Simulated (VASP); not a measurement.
# WSeS in VASP: notebook

Runs on WSeS. Level: PBE+D3(BJ). Tasks: single point.

Program: VASP 6.6.1. These are calculated values, not measurements. Logs are shortened: lines on timing, memory, paths and dates and some standing lists are left out, and cuts for length are marked.

**1. The cell of the first run**

The cell holds a slab with vacuum, 3 atoms: a = 3.393 Å, b = 3.393 Å, c = 32.519 Å, α = 90.00°, β = 90.00°, γ = 120.00°.

**2. Single point, PBE+D3(BJ)**

Input file INCAR:

```
PREC = Accurate
ENCUT = 400
EDIFF = 1E-6
ISMEAR = 0
SIGMA = 0.02
LREAL = F
LASPH = T
NELM = 120
ALGO = Normal
ISIF = 2
LWAVE = F
LCHARG = F
LDIPOL = T
IDIPOL = 3
DIPOL = 0.5 0.5 0.501
GGA = PE
IVDW = 12
NBANDS = 20
GGA_COMPAT = F
NELMDL = -8
```

Input file KPOINTS:

```
regular mesh
0
Gamma
  12 12 1
```

Input file POSCAR:

```
WSeS
1.0
    3.3930000000      0.0000000000      0.0000000000
   -1.6965000000      2.9384241950      0.0000000000
    0.0000000000      0.0000000000     32.5189185860
Se W S
1 1 1
Direct
    0.6666666667      0.3333333333      0.4516194885
    0.3333333333      0.6666666667      0.5026119225
    0.6666666667      0.3333333333      0.5483939243
```

Potentials or basis: VASP PAW PBE potentials, release 64 (Se, W_sv, S).

Run with:

```console
cat potpaw_PBE.64/Se/POTCAR potpaw_PBE.64/W_sv/POTCAR potpaw_PBE.64/S/POTCAR > POTCAR
mpirun -np 1 vasp_std > vasp.out
```

OUTCAR:

```text
PREC = Accurate
   ENCUT = 400
   EDIFF = 1E-6
   ISMEAR = 0
   LREAL = F
   LASPH = T
   NELM = 120
   ISIF = 2
   GGA = PE
   IVDW = 12
   NELMDL = -8
 IVDW          = 12

 ion  position               nearest neighbor table
   1  0.667  0.333  0.452-   2 2.57   2 2.57   2 2.57
   2  0.333  0.667  0.503-   3 2.46   3 2.46   3 2.46   1 2.57   1 2.57   1 2.57
   3  0.667  0.333  0.548-   2 2.46   2 2.46   2 2.46

  LATTYP: Found a hexagonal cell.
 ALAT       =     3.3930000000
 C/A-ratio  =     9.5841198308

  Lattice vectors:

 A1 = (   3.3930000000,   0.0000000000,   0.0000000000)
 A2 = (  -1.6965000000,   2.9384241950,   0.0000000000)
 A3 = (   0.0000000000,   0.0000000000,  32.5189185860)

Analysis of symmetry for initial positions (statically):
=====================================================================
 Subroutine PRICEL returns:
 Original cell was already a primitive cell.

 Routine SETGRP: Setting up the symmetry group for a
 hexagonal supercell.

 Subroutine GETGRP returns: Found  6 space group operations
 (whereof  6 operations were pure point group operations)
 out of a pool of 24 trial point group operations.

The static configuration has the point symmetry C_3v.

Analysis of symmetry for dynamics (positions and initial velocities):
=====================================================================
 Subroutine PRICEL returns:
 Original cell was already a primitive cell.

 Routine SETGRP: Setting up the symmetry group for a
 hexagonal supercell.

 Subroutine GETGRP returns: Found  6 space group operations
 (whereof  6 operations were pure point group operations)
 out of a pool of 24 trial point group operations.

The dynamic configuration has the point symmetry C_3v.

 Subroutine INISYM returns: Found  6 space group operations
 (whereof  6 operations are pure point group operations),
 and found     1 'primitive' translations

----------------------------------------------------------------------------------------

                                     Primitive cell

  volume of cell :     324.2160

  direct lattice vectors                    reciprocal lattice vectors
     3.393000000  0.000000000  0.000000000     0.294724433  0.170159231  0.000000000
    -1.696500000  2.938424195  0.000000000     0.000000000  0.340318461  0.000000000
     0.000000000  0.000000000 32.518918586     0.000000000  0.000000000  0.030751330

  length of vectors
     3.393000000  3.393000000 32.518918586     0.340318461  0.340318461  0.030751330

  position of ions in fractional coordinates (direct lattice)
     0.666666667  0.333333333  0.451619489
     0.333333333  0.666666667  0.502611923
     0.666666667  0.333333333  0.548393924

  ion indices of the primitive-cell ions
   primitive index   ion index
                 1           1
                 2           2
                 3           3

----------------------------------------------------------------------------------------

 KPOINTS: regular mesh

Automatic generation of k-mesh.
 Grid dimensions read from file:
 generate k-points for:   12   12    1

 Generating k-lattice:

  Cartesian coordinates                     Fractional coordinates (reciprocal lattice)
     0.024560369  0.014179936  0.000000000     0.083333333  0.000000000  0.000000000
     0.000000000  0.028359872  0.000000000     0.000000000  0.083333333  0.000000000
     0.000000000  0.000000000  0.030751330     0.000000000  0.000000000  1.000000000

  Length of vectors
     0.028359872  0.028359872  0.030751330

  Shift w.r.t. Gamma in fractional coordinates (k-lattice)
     0.000000000  0.000000000  0.000000000

 Subroutine IBZKPT returns following result:
 ===========================================

 Found     19 irreducible k-points:

 Following reciprocal coordinates:
            Coordinates               Weight
  0.000000  0.000000  0.000000      1.000000
  0.083333  0.000000  0.000000      6.000000
  0.166667  0.000000  0.000000      6.000000
  0.250000  0.000000  0.000000      6.000000
  0.333333  0.000000  0.000000      6.000000
  0.416667  0.000000  0.000000      6.000000
[... 11 lines left out ...]
  0.333333  0.250000  0.000000     12.000000
  0.333333  0.333333  0.000000      2.000000
   k-points           NKPTS =     19   k-points in BZ     NKDIM =     19   number of bands    NBANDS=     20
   number of dos      NEDOS =    301   number of ions     NIONS =      3
   total plane-waves  NPLWV = 124416
   dimension x,y,z NGX =    24 NGY =   24 NGZ =  216
   dimension x,y,z NGXF=    48 NGYF=   48 NGZF=  432
   ions per type =               1   1   1
   NGX,Y,Z   is equivalent  to a cutoff of  11.76, 11.76, 11.04 a.u.
   NGXF,Y,Z  is equivalent  to a cutoff of  23.52, 23.52, 22.09 a.u.
 SYSTEM =  unknown system
   PREC   = accura    normal or accurate (medium, high low for compatibility)
   ISTART =      0    job   : 0-new  1-cont  2-samecut
   ICHARG =      2    charge: 1-file 2-atom 10-const
   ISPIN  =      1    spin polarized calculation?
   LNONCOLLINEAR =      F non collinear calculations
   LSORBIT =      F    spin-orbit coupling
   LASPH  =      T    aspherical Exc in radial PAW
   ENCUT  =  400.0 eV  29.40 Ry    5.42 a.u.   5.53  5.53 53.03*2*pi/ulx,y,z
   NELM   =    120;   NELMIN=  2; NELMDL= -8     # of ELM steps
   EDIFF  = 0.1E-05   stopping-criterion for ELM
   LREAL  =      F    real-space projection
[... 7 lines left out ...]
   TEBEG  =    0.0;   TEEND  =   0.0 temperature during run
   PSTRESS=    0.0 pullay stress
   NELECT =      26.0000    total number of electrons
   NUPDOWN=      -1.0000    fix difference up-down
   EMIN   =  10.00;   EMAX   =-10.00  energy-range for DOS
   EFERMI =   0.00;   METHOD = LEGACY
   ISMEAR =     0;   SIGMA  =   0.02  broadening in eV -4-tet -1-fermi 0-gaus
   EFERMI_NEDOS =   21; number of points for ismear=-14 and -15
   IALGO  =     38    algorithm
   IMIX   =      4    mixing-type and parameters
     AMIX     =   0.40;   BMIX     =  1.00
     AMIX_MAG =   1.60;   BMIX_MAG =  1.00
  volume/ion in A,a.u.               =     108.07       729.31
  Fermi-wavevector in a.u.,A,eV,Ry     =   0.705973  1.334095  6.781106  0.498397
  Thomas-Fermi vector in A             =   1.791628
   LORBIT       =      0    0 simple, 1 ext, 2 COOP (PROOUT), +10 PAW based schemes
   GGA     = PE    functional components
   LHFCALC =     F    Hartree Fock is set to
   AEXX    =    0.0000 exact exchange contribution
   IVDW    =    12    specifies the selected vdW correction
   LEPSILON=     F    determine dielectric tensor
   LRPA    =     F    only Hartree local field effects (RPA)
 non-spin polarized calculation
 Gauss-broadening in eV      SIGMA  =   0.02
  energy-cutoff  :      400.00
  volume of cell :      324.22
 maximum number of plane-waves:      5999
 NGX is ok and might be reduce to    24
   NGX = 11   NGY = 11   NGZ =107

 number of electron      26.0000004 magnetization

 dipolmoment           0.000000      0.000000      0.036146 electrons x Angstroem

 Free energy of the ion-electron system (eV)
  ---------------------------------------------------
  ext. energy  EPLUGINS =         0.00000000
  ---------------------------------------------------
  free energy    TOTEN  =       -22.46468480 eV

  energy without entropy =      -22.46468480  energy(sigma->0) =      -22.46468480

 E-fermi :  -3.0152     XC(G=0):  -2.3353

 val. band max:       -3.1154170998   @ k =   0.0000   0.0000   0.0000
 cond. band min:      -2.2998764753   @ k =   0.3333   0.3333   0.0000
 fundamental gap:      0.8155406245
 Fermi energy:        -3.0151777812

 k-point     1 :       0.0000    0.0000    0.0000
  band No.  band energies     occupation
      1     -77.6505      2.00000
      2     -41.7903      2.00000
      3     -41.7818      2.00000
      4     -41.7818      2.00000
      5     -17.8394      2.00000
      6     -16.3099      2.00000
[... 12 lines left out ...]
     19       1.5660      0.00000
     20       1.9763      0.00000

 k-point     2 :       0.0833    0.0000    0.0000
  band No.  band energies     occupation
      1     -77.6501      2.00000
      2     -41.7930      2.00000
      3     -41.7882      2.00000
      4     -41.7844      2.00000
      5     -17.7497      2.00000
      6     -16.2747      2.00000
[... 12 lines left out ...]
     19       1.7573      0.00000
     20       2.1025      0.00000

 k-point     3 :       0.1667    0.0000    0.0000
  band No.  band energies     occupation
      1     -77.6489      2.00000
      2     -41.8237      2.00000
      3     -41.7917      2.00000
      4     -41.7827      2.00000
      5     -17.4944      2.00000
      6     -16.1755      2.00000
[... 12 lines left out ...]
     19       2.3096      0.00000
     20       2.4762      0.00000

 k-point     4 :       0.2500    0.0000    0.0000
  band No.  band energies     occupation
      1     -77.6473      2.00000
      2     -41.8652      2.00000
      3     -41.8016      2.00000
      4     -41.7751      2.00000
      5     -17.1169      2.00000
      6     -16.0316      2.00000
[... 12 lines left out ...]
     19       2.9045      0.00000
     20       3.0547      0.00000

 k-point     5 :       0.3333    0.0000    0.0000
  band No.  band energies     occupation
      1     -77.6457      2.00000
      2     -41.9065      2.00000
      3     -41.8115      2.00000
      4     -41.7676      2.00000
      5     -16.6956      2.00000
      6     -15.8764      2.00000
[... 12 lines left out ...]
     19       3.1348      0.00000
     20       3.6224      0.00000
[... 238 lines left out ...]
      6     -15.6560      2.00000
[... 12 lines left out ...]
     19       4.5771      0.00000
     20       5.0093      0.00000

 k-point    17 :       0.2500    0.2500    0.0000
  band No.  band energies     occupation
      1     -77.6441      2.00000
      2     -41.9171      2.00000
      3     -41.8522      2.00000
      4     -41.7600      2.00000
      5     -16.2336      2.00000
      6     -15.6965      2.00000
[... 12 lines left out ...]
     19       4.0926      0.00000
     20       4.4248      0.00000

 k-point    18 :       0.3333    0.2500    0.0000
  band No.  band energies     occupation
      1     -77.6435      2.00000
      2     -41.9193      2.00000
      3     -41.8687      2.00000
      4     -41.7572      2.00000
      5     -16.0477      2.00000
      6     -15.6252      2.00000
[... 12 lines left out ...]
     19       3.7129      0.00000
     20       5.1758      0.00000

 k-point    19 :       0.3333    0.3333    0.0000
  band No.  band energies     occupation
      1     -77.6433      2.00000
      2     -41.9074      2.00000
      3     -41.8876      2.00000
      4     -41.7562      2.00000
      5     -15.9807      2.00000
      6     -15.5967      2.00000
[... 12 lines left out ...]
     19       2.9677      0.00000
     20       5.5627      0.00000

------------------------ aborting loop because EDIFF is reached ----------------------------------------

 vacuum level on the upper side and lower side of the slab       (xc-potential included)         0.211        -0.421

 Edisp (eV)   -0.88161

 E8    (eV) :    -0.4083

  FORCE on cell =-STRESS in cart. coord.  units (eV):
  Direction    XX          YY          ZZ          XY          YZ          ZX
  --------------------------------------------------------------------------------------
  -------------------------------------------------------------------------------------
  Total      -4.43041    -4.43041    -0.05016     0.00000    -0.00000     0.00000
  in kB     -21.89376   -21.89376    -0.24789     0.00000    -0.00000     0.00000
  external pressure =      -14.68 kB  Pullay stress =        0.00 kB

 VOLUME and BASIS-vectors are now :
 -----------------------------------------------------------------------------
  energy-cutoff  :      400.00
  volume of cell :      324.22
      direct lattice vectors                 reciprocal lattice vectors
     3.393000000  0.000000000  0.000000000     0.294724433  0.170159231  0.000000000
    -1.696500000  2.938424195  0.000000000     0.000000000  0.340318461  0.000000000
     0.000000000  0.000000000 32.518918586     0.000000000  0.000000000  0.030751330

 POSITION                                       TOTAL-FORCE (eV/Angst)
 -----------------------------------------------------------------------------------
      1.69650      0.97947     14.68618        -0.000000      0.000000     -0.039805
     -0.00000      1.95895     16.34440        -0.000000      0.000000      0.100944
      1.69650      0.97947     17.83318         0.000000      0.000000     -0.061139
 -----------------------------------------------------------------------------------
    total drift:                               -0.000000     -0.000000      0.000623

  FREE ENERGIE OF THE ION-ELECTRON SYSTEM (eV)
  ---------------------------------------------------
  free  energy   TOTEN  =       -23.3462976480 eV

  energy  without entropy=      -23.3462976480  energy(sigma->0) =      -23.34629765

 vacuum level on the upper side and lower side of the slab         2.396         1.761
```

It took 3.1 min on 1 thread of Intel Xeon (Emerald Rapids), shared host; peak memory 0.39 GiB.

What came out:

- Free energy: -23.3463 eV
- Largest force: 0.101 eV/Å
- Band gap on the k mesh: 0.82 eV (least direct gap 1.23 eV)
- Dispersion energy per atom: -0.294 eV

Forces in eV/Å, atoms in the order of the input:
```
Se   0.000  0.000 -0.040
W    0.000  0.000  0.101
S    0.000  0.000 -0.061
```

Caveat: spin-orbit coupling is left out, which moves the levels of the heavy elements.

**3. Single point, PBE+D3(BJ)**

This run uses another cell than the first one.

Input file INCAR:

```
PREC = Accurate
ENCUT = 400
EDIFF = 1E-6
ISMEAR = 0
SIGMA = 0.02
LREAL = False
LASPH = True
NELM = 120
ALGO = Normal
ISIF = 2
LWAVE = False
LCHARG = False
LDIPOL = True
IDIPOL = 3
DIPOL = 0.5 0.5 0.501
GGA = PE
IVDW = 12
NBANDS = 20
GGA_COMPAT = False
NELMDL = -8
```

Input file KPOINTS:

```
Automatic mesh
0
Gamma
  12 12 1
```

Input file POSCAR:

```
WSeS
1.0
    3.3080000000      0.0000000000      0.0000000000
   -1.6540000000      2.8648120357      0.0000000000
    0.0000000000      0.0000000000     32.5189185860
Se W S
1 1 1
Direct
    0.6666666667      0.3333333333      0.4446696879
    0.3333333333      0.6666666667      0.5029861067
    0.6666666667      0.3333333333      0.5553437249
```

Potentials or basis: VASP PAW PBE potentials, release 64 (Se, W_sv, S).

Run with:

```console
cat potpaw_PBE.64/Se/POTCAR potpaw_PBE.64/W_sv/POTCAR potpaw_PBE.64/S/POTCAR > POTCAR
mpirun -np 1 vasp_std > vasp.out
```

OUTCAR:

```text
PREC = Accurate
   ENCUT = 400
   EDIFF = 1E-6
   ISMEAR = 0
   LREAL = False
   LASPH = True
   NELM = 120
   ISIF = 2
   GGA = PE
   IVDW = 12
   NELMDL = -8
 IVDW          = 12

 ion  position               nearest neighbor table
   1  0.667  0.333  0.445-   2 2.69   2 2.69   2 2.69
   2  0.333  0.667  0.503-   3 2.56   3 2.56   3 2.56   1 2.69   1 2.69   1 2.69
   3  0.667  0.333  0.555-   2 2.56   2 2.56   2 2.56

  LATTYP: Found a hexagonal cell.
 ALAT       =     3.3080000000
 C/A-ratio  =     9.8303865133

  Lattice vectors:

 A1 = (   3.3080000000,   0.0000000000,   0.0000000000)
[... 630 lines left out ...]
  --------------------------------------------------------------------------------------
  -------------------------------------------------------------------------------------
  Total      -5.28538    -5.28538    -9.94256    -0.00000    -0.00000     0.00000
  in kB     -27.47823   -27.47823   -51.69056    -0.00000    -0.00000     0.00000
  external pressure =      -35.55 kB  Pullay stress =        0.00 kB

 VOLUME and BASIS-vectors are now :
 -----------------------------------------------------------------------------
  energy-cutoff  :      400.00
  volume of cell :      308.18
      direct lattice vectors                 reciprocal lattice vectors
     3.308000000  0.000000000  0.000000000     0.302297461  0.174531520  0.000000000
    -1.654000000  2.864812036  0.000000000     0.000000000  0.349063041  0.000000000
     0.000000000  0.000000000 32.518918586     0.000000000  0.000000000  0.030751330

 POSITION                                       TOTAL-FORCE (eV/Angst)
 -----------------------------------------------------------------------------------
      1.65400      0.95494     14.46018        -0.000000      0.000000      2.738485
     -0.00000      1.90987     16.35656        -0.000000     -0.000000      0.037176
      1.65400      0.95494     18.05918         0.000000      0.000000     -2.775660
 -----------------------------------------------------------------------------------
    total drift:                               -0.000000     -0.000000      0.000531

  FREE ENERGIE OF THE ION-ELECTRON SYSTEM (eV)
  ---------------------------------------------------
  free  energy   TOTEN  =       -22.9177051378 eV

  energy  without entropy=      -22.9177051378  energy(sigma->0) =      -22.91770514

 vacuum level on the upper side and lower side of the slab         2.529         1.790
```

OSZICAR:

```text
N       E                     dE             d eps       ncg     rms          rms(c)
DAV:   1     0.150071671513E+03    0.15007E+03   -0.11409E+04   960   0.784E+02
DAV:   2    -0.822307272924E+01   -0.15829E+03   -0.15417E+03  1088   0.191E+02
DAV:   3    -0.233723658740E+02   -0.15149E+02   -0.15087E+02  1044   0.587E+01
[... 19 lines left out ...]
DAV:  23    -0.220325901045E+02   -0.24320E-04   -0.70047E-07   820   0.272E-03    0.133E-03
DAV:  24    -0.220325942231E+02   -0.41186E-05   -0.49428E-08   684   0.824E-04    0.691E-04
DAV:  25    -0.220325973256E+02   -0.31024E-05   -0.53508E-08   612   0.762E-04    0.385E-04
DAV:  26    -0.220325988954E+02   -0.15699E-05   -0.20419E-08   596   0.465E-04    0.126E-04
DAV:  27    -0.220325995892E+02   -0.69379E-06   -0.12543E-08   536   0.316E-04
   1 F= -.22917705E+02 E0= -.22917705E+02  d E =-.830856E-19
```

stdout:

```text
POSCAR found type information on POSCAR SeW S
 POSCAR found :  3 types and       3 ions
 scaLAPACK will be used
 LDA part: xc-table for (Slater+PW92), standard interpolation
 POSCAR, INCAR and KPOINTS ok, starting setup
 FFT: planning ... GRIDC
 FFT: planning ... GRID_SOFT
 FFT: planning ... GRID
 WAVECAR not read
 entering main loop
```

Wall time 2.5 min (1 thread of Intel Xeon (Emerald Rapids), shared host); peak memory 0.39 GiB.

Results:

```
Free energy                : -22.9177 eV
Largest force              : 2.776 eV/Å
Band gap on the k mesh     : 1.26 eV (least direct gap 1.81 eV)
Dispersion energy per atom : -0.295 eV
```

Forces on the atoms (eV/Å):
```
Se   0.000  0.000  2.738
W    0.000  0.000  0.037
S    0.000  0.000 -2.776
```

Levels at points of the mesh, in eV from the valence-band top:
```tsv
k point	band 10	band 11	band 12	band 13	band 14	band 15	band 16	band 17
(0.00, 0.00, 0.00)	-1.94	-0.75	-0.75	-0.52	2.41	2.41	2.64	2.64
(0.50, 0.00, 0.00)	-2.54	-2.36	-0.93	-0.71	2.45	2.48	3.24	3.59
```

Caveat: spin-orbit coupling is left out, which moves the levels of the heavy elements.

(Continued in part 2 of 2.)
